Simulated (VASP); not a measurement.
# YN (Fm-3m) in VASP: further runs

The runs below take YN through G0W0 quasiparticle levels, with PBE.

All numbers are computed with VASP 6.6.1; they aren't measurements. Logs are shortened: lines on timing, memory, paths and dates and some standing lists are left out, and cuts for length are marked.

## 1. The structure

It takes space group Fm-3m (No. 225, cubic). The conventional cell has a = 4.877 Å, b = 4.877 Å, c = 4.877 Å, α = 90.00°, β = 90.00°, γ = 90.00°. Y (site symmetry m-3m) has 6 N at 2.44 Å as nearest neighbours. Around N (site symmetry m-3m) lie 6 Y at 2.44 Å.

## 2. G0W0 quasiparticle levels, PBE

Input file POSCAR:

```
YN
1.0
    0.0000000000      2.4385000000      2.4385000000
    2.4385000000      0.0000000000      2.4385000000
    2.4385000000      2.4385000000      0.0000000000
Y N
1 1
Direct
    0.0000000000      0.0000000000      0.0000000000
    0.5000000000      0.5000000000      0.5000000000
```

Input file INCAR.step1:

```
PREC = Accurate
ENCUT = 450
EDIFF = 1E-8
ISMEAR = 0
SIGMA = 0.01
LREAL = F
LASPH = T
NELM = 60
ALGO = Normal
LWAVE = T
LCHARG = F
GGA = PE
```

Input file INCAR.step2:

```
PREC = Accurate
ENCUT = 450
EDIFF = 1E-8
ISMEAR = 0
SIGMA = 0.01
LREAL = F
LASPH = T
NELM = 1
ALGO = Exact
LWAVE = T
LCHARG = F
GGA = PE
NBANDS = 25
LOPTICS = T
ISTART = 1
```

Input file INCAR.step3:

```
PREC = Accurate
ENCUT = 450
EDIFF = 1E-8
ISMEAR = 0
SIGMA = 0.01
LREAL = F
LASPH = T
ALGO = EVGW0
LWAVE = F
LCHARG = F
GGA = PE
NELMGW = 1
NBANDS = 25
ENCUTGW = 150
NOMEGA = 48
PRECFOCK = Fast
ISTART = 1
NBANDSGW = 16
```

Input file KPOINTS:

```
regular mesh
0
Gamma
  3 3 3
```

Potentials or basis: VASP PAW PBE potentials, release 64 (Y_sv_GW, N_GW).

Started as:

```sh
$ cat potpaw_PBE.64/Y_sv_GW/POTCAR potpaw_PBE.64/N_GW/POTCAR > POTCAR
$ cp INCAR.step1 INCAR
$ mpirun -np 1 vasp_std > vasp.out
$ cp INCAR.step2 INCAR
$ mpirun -np 1 vasp_std > vasp.out
$ cp INCAR.step3 INCAR
$ mpirun -np 1 vasp_std > vasp.out
```

OUTCAR:

```text
PREC = Accurate
   ENCUT = 450
   EDIFF = 1E-8
   ISMEAR = 0
   LREAL = F
   LASPH = T
   GGA = PE
   NELMGW = 1
   ENCUTGW = 150
   PRECFOCK = Fast
   ISTART = 1

 Found      4 irreducible k-points:

 Following reciprocal coordinates:
            Coordinates               Weight
  0.000000  0.000000  0.000000      1.000000
  0.333333  0.000000  0.000000      8.000000
  0.333333  0.333333  0.000000      6.000000
 -0.333333  0.333333  0.000000     12.000000
   k-points           NKPTS =      4   k-points in BZ     NKDIM =     27   number of bands    NBANDS=     25
   number of dos      NEDOS =    301   number of ions     NIONS =      2
   total plane-waves  NPLWV =  13824
   dimension x,y,z NGX =    24 NGY =   24 NGZ =   24
   dimension x,y,z NGXF=    48 NGYF=   48 NGZF=   48
   ions per type =               1   1
   NGX,Y,Z   is equivalent  to a cutoff of  11.57, 11.57, 11.57 a.u.
   NGXF,Y,Z  is equivalent  to a cutoff of  23.14, 23.14, 23.14 a.u.
 SYSTEM =  unknown system
   PREC   = accura    normal or accurate (medium, high low for compatibility)
   ISTART =      1    job   : 0-new  1-cont  2-samecut
   ICHARG =      0    charge: 1-file 2-atom 10-const
   ISPIN  =      1    spin polarized calculation?
   LNONCOLLINEAR =      F non collinear calculations
   LSORBIT =      F    spin-orbit coupling
   LASPH  =      T    aspherical Exc in radial PAW
   ENCUT  =  450.0 eV  33.07 Ry    5.75 a.u.   5.96  5.96  5.96*2*pi/ulx,y,z
   NELM   =     60;   NELMIN=  2; NELMDL=  0     # of ELM steps
   EDIFF  = 0.1E-07   stopping-criterion for ELM
   LREAL  =      F    real-space projection
   EDIFFG = 0.1E-06   stopping-criterion for IOM
   NSW    =      0    number of steps for IOM
   IBRION =     -1    ionic relax: 0-MD 1-quasi-New 2-CG
   NFREE  =      0    steps in history (QN), initial steepest desc. (CG)
   ISIF   =      0    stress and relaxation
   ISYM   =      3    0-nonsym 1-usesym 2-fastsym
   POTIM  = 0.5000    time-step for ionic-motion
   TEBEG  =    0.0;   TEEND  =   0.0 temperature during run
   PSTRESS=    0.0 pullay stress
   NELECT =      16.0000    total number of electrons
   NUPDOWN=      -1.0000    fix difference up-down
   EMIN   =  10.00;   EMAX   =-10.00  energy-range for DOS
   EFERMI =   0.00;   METHOD = LEGACY
   ISMEAR =     0;   SIGMA  =   0.01  broadening in eV -4-tet -1-fermi 0-gaus
   EFERMI_NEDOS =   21; number of points for ismear=-14 and -15
   IALGO  =     38    algorithm
   IMIX   =      4    mixing-type and parameters
     AMIX     =   0.40;   BMIX     =  1.00
     AMIX_MAG =   1.60;   BMIX_MAG =  1.00
  volume/ion in A,a.u.               =      14.50        97.85
  Fermi-wavevector in a.u.,A,eV,Ry     =   1.342710  2.537353 24.529520  1.802869
  Thomas-Fermi vector in A             =   2.470842
   LORBIT       =      0    0 simple, 1 ext, 2 COOP (PROOUT), +10 PAW based schemes
   GGA     = PE    functional components
   LHFCALC =     T    Hartree Fock is set to
   PRECFOCK=fast      Normal, Fast or Accurate (Low or Medium for compatibility)
   ENCUT4O =  -1.0   cutoff for four orbital integrals eV
   NKREDX  =     1    reduce k-point grid by
   NKREDY  =     1    reduce k-point grid by
   NKREDZ  =     1    reduce k-point grid by
   AEXX    =    1.0000 exact exchange contribution
   HFSCREEN=    0.0000 screening length (either q_TF or 0.3 A-1)
   HFSCREENC=   0.0000 screening length for correlation (either q_TF or 0.3 A-1)
   ENCUTFOCK=  -1.0 apply spherical cutoff to Coloumb kernel
   IVDW    =     0    specifies the selected vdW correction
   LEPSILON=     F    determine dielectric tensor
   LRPA    =     F    only Hartree local field effects (RPA)
   LRPAFORCE           =     F    calculate RPA forces
   ENCUTGW             = 150.0    cutoff for response function in eV
   ENCUTGWSOFT         = 120.0    soft cutoff for Coulomb kernel in GW response function in eV
   ENCUTLF             =  -1.0    cutoff for local field effects
   NELMGW              =     1    number of iterations in solving QP/BSE equation
   NELMHF              =     1    number of iterations in the inner HF iteration
   NKREDLFX            =     1    NKREDLFY  =   1   NKREDLFZ  =   1
 non-spin polarized calculation
 Gauss-broadening in eV      SIGMA  =   0.01
  energy-cutoff  :      450.00
  volume of cell :       29.00
 maximum number of plane-waves:       634
  NGX = 14; NGY = 14; NGZ = 14
   NGX = 11   NGY = 11   NGZ = 11
 maximum number of plane-waves:       129

 QP shifts <psi_nk| G(iteration)W_0 |psi_nk>: iteration 1
 for sc-GW calculations column KS-energies equals QP-energies in previous step
 and V_xc(KS)=  KS-energies - (<T + V_ion + V_H > + <T+V_H+V_ion>^1  + <V_x>^1)

 k-point   1 :       0.0000    0.0000    0.0000
  band No.  KS-energies  QP-energies   sigma(KS)   V_xc(KS)     V^pw_x(r,r')   Z            occupation Imag(sigma)

      1     -33.1403     -33.8256     -20.3520     -19.2364     -31.8877       0.6143       2.0000       1.6086
      2     -12.7957     -13.7434     -19.5267     -18.2226     -25.4885       0.7267       2.0000       0.5432
      3     -12.7957     -13.7434     -19.5267     -18.2226     -25.4885       0.7267       2.0000       0.5432
      4     -12.7957     -13.7434     -19.5267     -18.2226     -25.4885       0.7267       2.0000       0.5432
      5      -5.0720      -5.5414     -16.6154     -15.8803     -25.0804       0.6385       2.0000       1.3233
      6       7.8537       8.3143     -15.8769     -16.5049     -20.0026       0.7335       2.0000       0.2556
[... 8 lines left out ...]
     15      18.5421      19.1433      -7.4075      -8.1455      -2.3117       0.8146       0.0000      -0.7110
     16      31.1484      34.0851     -10.5135     -14.1054      -5.5387       0.8176       0.0000      -1.3036

 k-point   2 :       0.3333    0.0000    0.0000
  band No.  KS-energies  QP-energies   sigma(KS)   V_xc(KS)     V^pw_x(r,r')   Z            occupation Imag(sigma)

      1     -33.0482     -33.7283     -20.4095     -19.3143     -31.9280       0.6210       2.0000       1.6314
      2     -13.6801     -14.5627     -18.6822     -17.4476     -25.2607       0.7148       2.0000       0.8428
      3     -12.8603     -13.8124     -19.4730     -18.1648     -25.4267       0.7278       2.0000       0.5341
      4     -12.8603     -13.8124     -19.4730     -18.1648     -25.4267       0.7278       2.0000       0.5341
      5      -3.7379      -4.2036     -17.7292     -17.0622     -25.6066       0.6983       2.0000       1.2110
      6       4.4756       4.5484     -13.4034     -13.5029     -17.6055       0.7311       2.0000       0.3941
[... 8 lines left out ...]
     15      21.7567      23.3630     -10.3349     -12.3662      -5.0945       0.7908       0.0000      -0.9057
     16      23.8627      25.5200      -9.4650     -11.4881      -4.5627       0.8192       0.0000      -0.8509

 k-point   3 :       0.3333    0.3333    0.0000
  band No.  KS-energies  QP-energies   sigma(KS)   V_xc(KS)     V^pw_x(r,r')   Z            occupation Imag(sigma)

      1     -33.0191     -33.6967     -20.4289     -19.3409     -31.9419       0.6228       2.0000       1.6399
      2     -13.5139     -14.4536     -18.8750     -17.5638     -25.2122       0.7166       2.0000       0.7270
      3     -13.0458     -13.9966     -19.3281     -18.0101     -25.3779       0.7214       2.0000       0.5817
      4     -13.0458     -13.9966     -19.3281     -18.0101     -25.3779       0.7214       2.0000       0.5817
      5      -4.3725      -4.8246     -17.2562     -16.5809     -25.4921       0.6695       2.0000       1.2803
      6       5.3481       5.4847     -14.4381     -14.6266     -18.8404       0.7240       2.0000       0.3459
[... 8 lines left out ...]
     15      22.4395      24.0235     -10.0260     -12.0201      -5.1258       0.7943       0.0000      -0.6940
     16      24.3138      25.9079      -9.6247     -11.6246      -4.5165       0.7971       0.0000      -0.8662

 k-point   4 :      -0.3333    0.3333    0.0000
  band No.  KS-energies  QP-energies   sigma(KS)   V_xc(KS)     V^pw_x(r,r')   Z            occupation Imag(sigma)

      1     -32.9879     -33.6637     -20.4479     -19.3688     -31.9563       0.6263       2.0000       1.6486
      2     -13.5386     -14.4457     -18.8352     -17.5697     -25.2671       0.7168       2.0000       0.7683
      3     -13.4134     -14.3774     -19.0100     -17.6667     -25.2020       0.7176       2.0000       0.6623
      4     -12.9876     -13.9403     -19.3724     -18.0557     -25.3788       0.7236       2.0000       0.5570
      5      -3.9481      -4.3884     -17.5935     -16.9502     -25.6596       0.6844       2.0000       1.2467
      6       5.0113       5.1390     -13.7725     -13.9479     -17.9221       0.7281       2.0000       0.3525
[... 8 lines left out ...]
     15      20.7814      22.4673     -10.9975     -13.1565      -5.7811       0.7808       0.0000      -0.8542
     16      20.8203      22.4870     -11.3045     -13.4698      -6.0424       0.7697       0.0000      -0.8115
```

It took 62 s on 1 thread of AMD EPYC, shared host; peak memory 0.14 GiB.

These settings aren't checked as converged: the numbers below hold their error.

What came out:

```yaml
Band_gap_on_the_k_mesh_mean-field_level: 0.52 eV, indirect (least direct gap 1.04 eV)
Quasiparticle_gap: 0.94 eV
Least_direct_quasiparticle_gap: 1.54 eV
```

Caveat: the k mesh is coarse (spacing up to 0.74 Å⁻¹), so the values aren't converged; bands, screening cutoff and mesh are small and nothing is extrapolated, so the quasiparticle values aren't converged; an odd mesh through Γ misses points on the zone boundary, where band edges often lie.

(Part 1 of 2 ends here.)
